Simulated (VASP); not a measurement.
Set up this calculation in VASP 6.6.1, as the native input.

```
Task                   : md scan
Functional             : PBE
Potentials or basis    : VASP PAW PBE potentials, release 64 (Br, K_sv)
Cutoff                 : 390 eV
k mesh                 : 6 × 6 × 6
Occupations            : gaussian, width 0.03 eV
Spin                   : no spin polarisation
Mode name              : optical mode at Gamma along x
Step ang               : 0.02
Start ang              : -0.08
Mode mass amu          : 26.2525
Ladder                 : scan
Ladder role            : point
Ladder axis            : ENCUT
Ladder value           : 390
Further INCAR settings : ALGO = Normal; EDIFF = 1e-07; ISYM = 0; IBRION = 0; POTIM = 1; NSW = 9
```

The structure of KBr lies in POSCAR:

```
KBr
1.0
    4.0434990000      0.0000000000      0.0000000000
    0.0000000000      4.0434990000      0.0000000000
    0.0000000000      0.0000000000      4.0434990000
Br K
1 1
Direct
    0.4934996736      0.5000000000      0.5000000000
    0.0132845183      0.0000000000      0.0000000000

    0.0065710159   0.0000000000   0.0000000000
   -0.0134289841   0.0000000000   0.0000000000
```

Measurements of this composition are mostly on another form, of space group No. 225.

The input as run:

INCAR

```
SYSTEM = KBr
GGA      = PE             ! functional
PREC     = Accurate       ! precision mode
ENCUT    = 390            ! plane-wave cutoff, eV
EDIFF    = 1E-7           ! SCF threshold, eV
ALGO     = Normal         ! electronic algorithm
LREAL    = .False.        ! projectors in reciprocal space
LASPH    = .True.         ! aspherical terms in the spheres
ISMEAR   = 0              ! smearing method
SIGMA    = 0.03           ! smearing width, eV
ISYM     = 0            
LWAVE    = .False.        ! write WAVECAR
LCHARG   = .False.        ! write CHGCAR
IBRION   = 0              ! ionic algorithm
SMASS    = -2           
POTIM    = 1              ! step
NSW      = 9              ! ionic steps
NELMIN   = 4            
KPAR     = 2
```

KPOINTS

```
Automatic mesh
0
Gamma
  6 6 6
  0 0 0
```

Potentials or basis: VASP PAW PBE potentials, release 64 (Br, K_sv).

The run is started by

```bash
$ cat potpaw_PBE.64/Br/POTCAR potpaw_PBE.64/K_sv/POTCAR > POTCAR
$ mpirun -np 2 vasp_std > vasp.out
```

Run time: 42 s on 2 MPI ranks on Intel(R) Xeon(R) 6975P-C (Granite Rapids), on a shared host, peak memory 0.25 GiB a rank.
